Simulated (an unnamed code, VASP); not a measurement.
**Cross-check of C (amorphous carbon) between VASP and the unnamed code**

Aim: how closely do two programs agree when they are given the same cell, functional and k mesh? The cell is taken from a series of runs on this material, whose earlier steps may have relaxed, scaled, displaced or heated it; both programs get it as it stands.

Main program and level: unnamed code; plane waves, with VASP 6.6.1 beside it; PBE.

### 1. The starting structure

The cell holds 100 atoms: 100 C. Its edges and angles: a = 10.470 Å, b = 10.470 Å, c = 10.470 Å, α = 90.0°, β = 90.0°, γ = 90.0°. As first built, before any earlier steps moved the atoms or strained the cell (in the runner's words): 100 atoms (100 C) placed at random at 1.74 g/cm^3, melted at 5500 K for 10 ps at fixed volume with the LCBOP (Los and Fasolino, Phys. Rev. B 68, 024107 (2003)). Quenched from 5500 K to 300 K at 100 K/ps and fixed volume, held 5 ps.

### 2. The unnamed code: single point, PBE

The unnamed code runs on its default PAW (the set named soft_2) files.

With cell and atoms fixed, the geometry can't cause a difference; cores, projectors, grids and the points listed under the comparison can.

Contents of input.yaml:

```yaml
crystal:
  lattice:
    - [10.4695, 0.0, 0.0]
    - [0.0, 10.4695, 0.0]
    - [0.0, 0.0, 10.4695]
  atoms:
    - { symbol: C, position: [0.46867, 0.08807, 0.66176] }
    - { symbol: C, position: [0.29458, 0.56485, 0.37092] }
    - { symbol: C, position: [0.269, 0.79303, 0.20754] }
    - { symbol: C, position: [0.25985, 0.93802, 0.6112] }
    - { symbol: C, position: [0.40165, 0.96118, 0.61551] }
    - { symbol: C, position: [0.76942, 0.20338, 0.78821] }
    - { symbol: C, position: [0.68287, 0.22402, 0.89507] }
    - { symbol: C, position: [0.19125, 0.12554, 0.70873] }
    - { symbol: C, position: [0.60707, 0.31261, 0.62696] }
    - { symbol: C, position: [0.40065, 0.36338, 0.43904] }
    - { symbol: C, position: [0.38697, 0.86635, 0.01807] }
    - { symbol: C, position: [0.46961, 0.83509, 0.59737] }
    - { symbol: C, position: [0.95579, 0.41607, 0.2442] }
    - { symbol: C, position: [0.9081, 0.81193, 0.23382] }
    - { symbol: C, position: [0.58458, 0.564, 0.64627] }
    - { symbol: C, position: [0.52456, 0.79083, 0.48082] }
    - { symbol: C, position: [0.68648, 0.65278, 0.61375] }
    - { symbol: C, position: [0.47656, 0.60989, 0.7147] }
    - { symbol: C, position: [0.81407, 0.7023, 0.66635] }
    - { symbol: C, position: [0.63071, 0.37543, 0.07481] }
    - { symbol: C, position: [0.37637, 0.39545, 0.01853] }
    - { symbol: C, position: [0.97291, 0.96082, 0.91532] }
    - { symbol: C, position: [0.12984, 0.44342, 0.07638] }
    - { symbol: C, position: [0.99432, 0.09854, 0.88722] }
    - { symbol: C, position: [0.8672, 0.79422, 0.56895] }
    - { symbol: C, position: [0.49716, 0.32521, 0.06438] }
    - { symbol: C, position: [0.94427, 0.44869, 0.48415] }
    - { symbol: C, position: [0.51592, 0.58342, 0.00793] }
    - { symbol: C, position: [0.37078, 0.9994, 0.9898] }
    - { symbol: C, position: [0.93084, 0.82969, 0.95352] }
[... 64 atom lines left out ...]
    - { symbol: C, position: [0.70596, 0.44872, 0.17146] }
    - { symbol: C, position: [0.85298, 0.44789, 0.15358] }
    - { symbol: C, position: [0.78627, 0.80747, 0.31027] }
    - { symbol: C, position: [0.84226, 0.49023, 0.79639] }
    - { symbol: C, position: [0.43704, 0.74674, 0.38123] }
    - { symbol: C, position: [0.27522, 0.7817, 0.06615] }
kpoints:
  mp_grid: { grid: [1, 1, 1] }
hamiltonian:
  xc: pbe
scf:
  occupations: { method: fermi_dirac, width: 0.05 }
output:
  forces: true
  eigenvalues: true
  populations: true
  stress: true
```

On the command line:

```sh
dft run input.yaml --threads 8 --pin off --max-ram 15872MiB --backend cpu --events-out ev --progress --plain --runs-dir out
```

Numbers of over 12 decimals in the logs are rounded to 6 here.

The log of the run:

```text
Engine: dft, aarch64-unknown-linux-gnu
Pseudopotentials: kind: paw
Pseudopotential: C, paw, valence charge 4, recommended cutoff 420 eV (normal), C.paw
Functional definition: PBE
  parameter kappa = 0.804
  parameter beta = 0.066725
  exchange = pbe_x(kappa = kappa, mu = beta*pi^2/3)
  correlation = pbe_c(beta = beta)
Crystal: 100 atoms, lattice volume = 1147.566 Å³
Basis set: ecut = 420 eV, 22575 PW (Γ), exchange–correlation on 144×144×144 points (8 copies of the dense FFT grid, shifted against one another)
Bands: 300, of which v1, the nominal top of the filled ones, is band 200 counted from 1 (199 counted from 0)
Symmetry: 1 space group operations
Space group: P1 (ITA 1), of the structure as read, at distance tolerance 1.0e-4 Å
k-points: 1
Non-local potential: C, projectors of the file, l = 0: 2, l = 1: 2, l = 2: 1
PAW form: soft (Blöchl's): semilocal exchange-correlation on the pseudo side does not see the compensation charge
PAW one-centre angular grid: C, 110 points (default); XC on 64 Gauss nodes
Initial density: superposition of atomic densities (neutral atoms: chi_scale 0, normalization atom), corrected by the library's trained network
Initial wavefunctions: pseudopotential atomic-orbital guess
Functional: x = pbe(κ = 0.804, μ = 0.219515), c = pbe(β = 0.066725)
SCF iter   1: F=—  HF=-24991.254436 eV  |F-HF|=—  |Δ(HF+E_count)|=         —  Δρ=1.59e-2  dr2=5.05e0  ethr=1.77e-3  ⟨swp⟩=6.0  Hψ=1325  notcnv=0  defer=58
preconditioner: auto → LDOS  [insulator: Δε(μ)=0.142 eV  Ē_g=13.193 eV  σ=0.050 eV  W_gap=0.61  n_scr=250 (ndim 8)  ℏωp=21.9 eV  f_vac=0.176  D(μ)=18.43/eV (n_scr^D=92)  ε∞_Penn≈3.8  β→1.0]
SCF iter   2: F=—  HF=-24990.761337 eV  |F-HF|=—  |Δ(HF+E_count)|=   4.93e-1  Δρ=7.46e-3  dr2=9.86e-1  ethr=1.26e-3  ⟨swp⟩=3.0  Hψ=523  notcnv=0  defer=72
SCF iter   3: F=—  HF=-24990.667831 eV  |F-HF|=—  |Δ(HF+E_count)|=   9.35e-2  Δρ=2.67e-3  dr2=1.70e-1  ethr=2.47e-4  ⟨swp⟩=2.0  Hψ=365  notcnv=0  defer=72
SCF iter   4: F=—  HF=-24990.655076 eV  |F-HF|=—  |Δ(HF+E_count)|=   1.28e-2  Δρ=8.44e-4  dr2=1.67e-2  ethr=4.25e-5  ⟨swp⟩=2.0  Hψ=379  notcnv=0  defer=72
SCF iter   5: F=—  HF=-24990.654022 eV  |F-HF|=—  |Δ(HF+E_count)|=   1.05e-3  Δρ=2.92e-4  dr2=1.30e-3  ethr=4.18e-6  ⟨swp⟩=2.0  Hψ=278  notcnv=0  defer=72
SCF iter   6: F=—  HF=-24990.653961 eV  |F-HF|=—  |Δ(HF+E_count)|=   6.09e-5  Δρ=9.85e-5  dr2=1.98e-4  ethr=3.25e-7  ⟨swp⟩=2.0  Hψ=415  notcnv=0  defer=72
SCF iter   7: F=—  HF=-24990.653935 eV  |F-HF|=—  |Δ(HF+E_count)|=   2.59e-5  Δρ=4.17e-5  dr2=3.59e-5  ethr=4.96e-8  ⟨swp⟩=3.0  Hψ=452  notcnv=0  defer=72
SCF iter   8: F=—  HF=-24990.655282 eV  |F-HF|=—  |Δ(HF+E_count)|=   1.35e-3  Δρ=1.57e-5  dr2=4.39e-6  ethr=8.98e-9  ⟨swp⟩=2.0  Hψ=451  notcnv=0  defer=72
SCF iter   9: F=—  HF=-24990.655282 eV  |F-HF|=—  |Δ(HF+E_count)|=   2.01e-8  Δρ=6.63e-6  dr2=7.36e-7  ethr=1.10e-9  ⟨swp⟩=2.0  Hψ=330  notcnv=0  defer=72
SCF iter  10: F=-24990.655282 eV  HF=-24990.655282 eV  |F-HF|=6.09e-8  |Δ(HF+E_count)|=   2.62e-8  Δρ=2.37e-6  dr2=9.22e-8  ethr=2.50e-11  ⟨swp⟩=19.0  Hψ=1930  notcnv=0
SCF 1 converged in 10 iterations: F = -24990.655282 eV  dr2 = 9.22e-8
  greatest PAW one-centre occupation: 0.684 electrons in one spin orbital (limit 2), on the C atom at site 27 (counted from 0), in its partial waves of l = 0
SCF converged after 10 iterations
Free energy (F): -24990.655282 eV
Harris-Foulkes:  -24990.655282 eV  (|F-HF|=6.09e-8)
Internal energy: -24990.410743 eV  (E = F + TS)
E sigma→0 (E₀):  -24990.533013 eV
Entropy (-TS):   -0.244540 eV (-2.445 meV/atom)
Fermi energy:    4.231964 eV
--- Per-component energies (eV) ---
  E_band       = -1690.950624
  E_kinetic    = 8766.723815
  E_local      = -23157.869777  (includes V_loc(G=0)·N_el)
  E_nonlocal   = 2679.371833
  E_hartree    = 8231.415700
  E_xc         = -4696.026716
  E_vxc        = -5807.126208  (∫ρ·V_xc dr)
  E_paw        = -9897.811736  (= ΣΔE_a)
  E_vpaw       = -634.883874  (= ΣTr[D̂ρ^β])
  E_aug_tail   = 0.000702  (compensation charges beyond the density's cutoff)
  E_ewald      = -6916.214564
  E_smearing   = -0.244540  (= −TS)
  E_closure    = -0.000000  (closes the sum)
  Σ components = -24990.655282   (vs F -24990.655282, Δ=0.00e0)
--- Forces (eV/Å), atoms counted from 1 ---
  atom   1  C      0.09685221     1.46550916    -0.79771735
  atom   2  C      2.11245938     0.79162004    -0.11920772
  atom   3  C     -0.05380592    -0.84967268    -1.88988624
  atom   4  C      3.39995120     0.03601600     0.42751099
  atom   5  C     -2.02588464    -0.23483017     0.09878345
  atom   6  C      4.17214394    -0.58594045    -1.92706274
  atom   7  C      0.25389841     2.87642889    -0.20522961
  atom   8  C      0.44559002    -0.70966602     0.39107375
  atom   9  C     -0.10415874     0.15069088     0.21329114
  atom  10  C     -0.79685444    -0.66821396    -0.25566441
[...]
atom  39  C     -2.39375057     2.05889020    -0.37801972
  atom  40  C     -1.34510671     0.11913561    -0.25905807
  atom  41  C      0.60887236    -0.93197296     3.14193720
  atom  42  C     -0.01052590    -0.06273238     2.46811708
  atom  43  C      1.48555822     2.66924561    -0.39601456
  atom  44  C     -2.92626561    -3.29589533     1.06457597
  atom  45  C     -0.92299823    -1.41321521    -2.54129193
  atom  46  C      1.63007406     1.28727534     0.03890976
  atom  47  C      1.08811541    -1.95132370    -0.17969033
  atom  48  C     -3.61158973    -2.73709515    -0.23174022
  atom  49  C     -1.25249732     0.01536180    -2.19006962
  atom  50  C     -0.16750457     0.11156366     0.50963279
  atom  51  C     -1.30740050     1.33417187    -0.99463666
  atom  52  C     -0.18482409     0.31715819    -0.26111786
[...]
atom  93  C      1.16831215     0.12215317    -0.18368489
  atom  94  C     -0.74249095     1.19381977    -1.21070270
  atom  95  C     -0.56611110    -1.11901094    -0.47207757
  atom  96  C      0.52624169    -0.30797179     1.03096698
  atom  97  C      0.77676100     0.11294065     3.80987503
  atom  98  C      0.45341747     1.19261989    -0.81442098
  atom  99  C     -0.13813452     3.71372947    -1.23371231
  atom 100  C     -0.27500067    -0.95865104    -3.60321431
  max |Σ_I F_I| component: 9.70e-5 eV/Å
--- Stress (GPa, compression-positive) ---
      -16.329834      -2.544065      -2.966542
       -2.544066     -10.984468      -1.631273
       -2.966541      -1.631274     -13.653482
  P = ⅓ Tr σ = -13.6559 GPa (-136.559 kbar)
--- Band table (eV) ---
  k-point 0: bands = [... 196 lower, 4.0114, 4.0832, 4.1344, 4.1789, 4.2868, 4.3285, 4.3626, 4.5828, ... 96 higher]
--- Löwdin populations: 100 sites ---
  site symbol       q [e]
     0      C      3.9559
     1      C      3.9800
     2      C      4.0119
     3      C      3.9515
     4      C      3.9951
     5      C      3.9638
     6      C      3.9526
     7      C      3.9498
     8      C      3.9966
     9      C      3.9367
    10      C      3.9575
    11      C      3.9523
    12      C      3.9861
    13      C      3.9532
    14      C      3.9448
    15      C      3.9692
    16      C      4.0023
    17      C      3.9876
    18      C      3.9503
    19      C      3.9551
    20      C      3.9441
    21      C      3.9396
    22      C      3.9424
    23      C      3.9759
[...]
92      C      3.9609
    93      C      3.9494
    94      C      3.9700
    95      C      3.9544
    96      C      3.9390
    97      C      3.9860
    98      C      3.9456
    99      C      3.9601
  spilling = 0.009528 (of n_electrons = 400.000000)
```

The job ended after 6.3 s (8 threads of Arm Neoverse V2, shared host; peak memory 1.3 GiB).

The run ends at a pressure of -13.66 GPa, with forces up to 5.5 eV/Å.

### 3. VASP: single point, PBE

The same cell, functional, mesh and smearing now go to VASP, with its own data sets.

Lines of VASP's logs that name or quote its potential files are left out.

Contents of INCAR:

```
SYSTEM = C
PREC = Accurate
ENCUT = 600
EDIFF = 1E-06
NELM = 120
ISMEAR = -1
SIGMA = 0.05
LREAL = Auto
ALGO = Normal
GGA = PE
NBANDS = 272
LORBIT = 11
LWAVE = .FALSE.
LCHARG = .FALSE.
ISIF = 2
LASPH = .TRUE.
GGA_COMPAT = .FALSE.
EFERMI = MIDGAP
NCORE = 2
```

Contents of POSCAR:

```
C
1.0
   10.4695000000      0.0000000000      0.0000000000
    0.0000000000     10.4695000000      0.0000000000
    0.0000000000      0.0000000000     10.4695000000
C
100
Direct
    0.4686700000      0.0880700000      0.6617600000
    0.2945800000      0.5648500000      0.3709200000
    0.2690000000      0.7930300000      0.2075400000
    0.2598500000      0.9380200000      0.6112000000
    0.4016500000      0.9611800000      0.6155100000
    0.7694200000      0.2033800000      0.7882100000
    0.6828700000      0.2240200000      0.8950700000
    0.1912500000      0.1255400000      0.7087300000
    0.6070700000      0.3126100000      0.6269600000
    0.4006500000      0.3633800000      0.4390400000
    0.3869700000      0.8663500000      0.0180700000
    0.4696100000      0.8350900000      0.5973700000
    0.9557900000      0.4160700000      0.2442000000
    0.9081000000      0.8119300000      0.2338200000
    0.5845800000      0.5640000000      0.6462700000
    0.5245600000      0.7908300000      0.4808200000
    0.6864800000      0.6527800000      0.6137500000
    0.4765600000      0.6098900000      0.7147000000
    0.8140700000      0.7023000000      0.6663500000
    0.6307100000      0.3754300000      0.0748100000
    0.3763700000      0.3954500000      0.0185300000
    0.9729100000      0.9608200000      0.9153200000
    0.1298400000      0.4434200000      0.0763800000
    0.9943200000      0.0985400000      0.8872200000
    0.8672000000      0.7942200000      0.5689500000
    0.4971600000      0.3252100000      0.0643800000
    0.9442700000      0.4486900000      0.4841500000
    0.5159200000      0.5834200000      0.0079300000
    0.3707800000      0.9994000000      0.9898000000
    0.9308400000      0.8296900000      0.9535200000
[... 64 atom lines left out ...]
    0.7059600000      0.4487200000      0.1714600000
    0.8529800000      0.4478900000      0.1535800000
    0.7862700000      0.8074700000      0.3102700000
    0.8422600000      0.4902300000      0.7963900000
    0.4370400000      0.7467400000      0.3812300000
    0.2752200000      0.7817000000      0.0661500000
```

Contents of KPOINTS:

```
Automatic mesh
0
Gamma
1 1 1
0 0 0
```

The projector-augmented-wave data sets are C (PBE family, release 64).

On the command line:

```sh
mpirun -np 8 vasp_gam
```

The log of the run:

```text
[banner, memory and clock lines left out]
running    8 mpi-ranks, on    1 nodes
[...]
LDA part: xc-table for (Slater+PW92), standard interpolation
 POSCAR, INCAR and KPOINTS ok, starting setup
[...]
entering main loop
       N       E                     dE             d eps       ncg     rms          rms(c)
DAV:   1     0.309532297482E+04    0.30953E+04   -0.23977E+05   544   0.159E+03
DAV:   2    -0.545478495577E+03   -0.36408E+04   -0.34442E+04   728   0.340E+02
DAV:   3    -0.851089249537E+03   -0.30561E+03   -0.29681E+03   632   0.989E+01
DAV:   4    -0.861411785549E+03   -0.10323E+02   -0.10233E+02   688   0.192E+01
[...]
DAV:  21    -0.819459213362E+03    0.63657E-05   -0.71741E-06   560   0.610E-03    0.503E-03
DAV:  22    -0.819459211467E+03    0.18953E-05   -0.17683E-06   408   0.328E-03    0.306E-03
DAV:  23    -0.819459210955E+03    0.51159E-06   -0.66632E-07   368   0.197E-03
   1 F= -.81945921E+03 E0= -.81933699E+03  d E =-.244443E+00
```

Parts of OUTCAR (step 3):

```text
  FREE ENERGIE OF THE ION-ELECTRON SYSTEM (eV)
  ---------------------------------------------------
  free  energy   TOTEN  =      -819.4592109551 eV

  energy  without entropy=     -819.2147678046  energy(sigma->0) =     -819.33698938
```

The run ends at a pressure of -13.69 GPa, with forces up to 5.5 eV/Å.

### 4. Differences

Known differences besides the potentials themselves: the cutoff is 420 eV in the unnamed code and 600 eV in VASP (PREC = Accurate, projectors in real space). Total energies have different zeros and are not compared.

Compared:

```csv
quantity,unnamed code,VASP,difference
pressure (GPa),-13.66,-13.69,+0.03
gap on the k mesh (eV),0.108,0.108,0.000
```

Forces on 10 of the 100 atoms, those with the largest forces and the largest differences (eV/Å; atoms numbered as in POSCAR):

```csv
atom,"unnamed code x, y, z","VASP x, y, z"
C6,"4.172, -0.586, -1.927","4.192, -0.610, -1.932"
C17,"0.267, 3.389, -2.284","0.279, 3.374, -2.266"
C24,"-0.573, -5.326, 1.301","-0.558, -5.305, 1.307"
C30,"0.986, 3.749, 1.198","0.985, 3.746, 1.187"
C31,"2.943, 1.014, 2.554","2.931, 0.993, 2.550"
C36,"0.641, 0.132, 0.674","0.626, 0.184, 0.699"
C44,"-2.926, -3.296, 1.065","-2.926, -3.295, 1.067"
C48,"-3.612, -2.737, -0.232","-3.631, -2.742, -0.245"
C81,"2.056, -0.139, -0.287","2.111, -0.125, -0.290"
C90,"-1.322, -0.252, 0.743","-1.322, -0.254, 0.703"
```

The forces differ by 13 meV/Å r.m.s., which is 0.9 % of the r.m.s. force of 1.426 eV/Å (both taken over all components). A gap on the mesh is an upper bound, since the band edges may lie between its points.

### 5. Results

| Quantity | Value |
| --- | --- |
| r.m.s. force difference (single point, PBE) | 0.89 % of the r.m.s. force |

The r.m.s. force difference is 0.89 % of the r.m.s. force (single point, PBE), within the 3 % picked in this series as the mark of a large difference. Such differences can come from data sets, numerical settings and the points named under the comparisons, not from the functional's error against experiment.

[Lines on the potential files, build, host, timing and source positions are cut from VASP's logs without a mark.]

[Logs are printed without paths, hosts, clocks, repeated set-up lines and the standing remarks that a program may print on its own settings, such as how far it seeks lower states.]

[Hosts, paths, dates, database ids (printed as entryN), source tags and the programs' standing remarks are cut or masked in the printed files.]

[VASP runs that did not converge can be left out without a line of their own.]
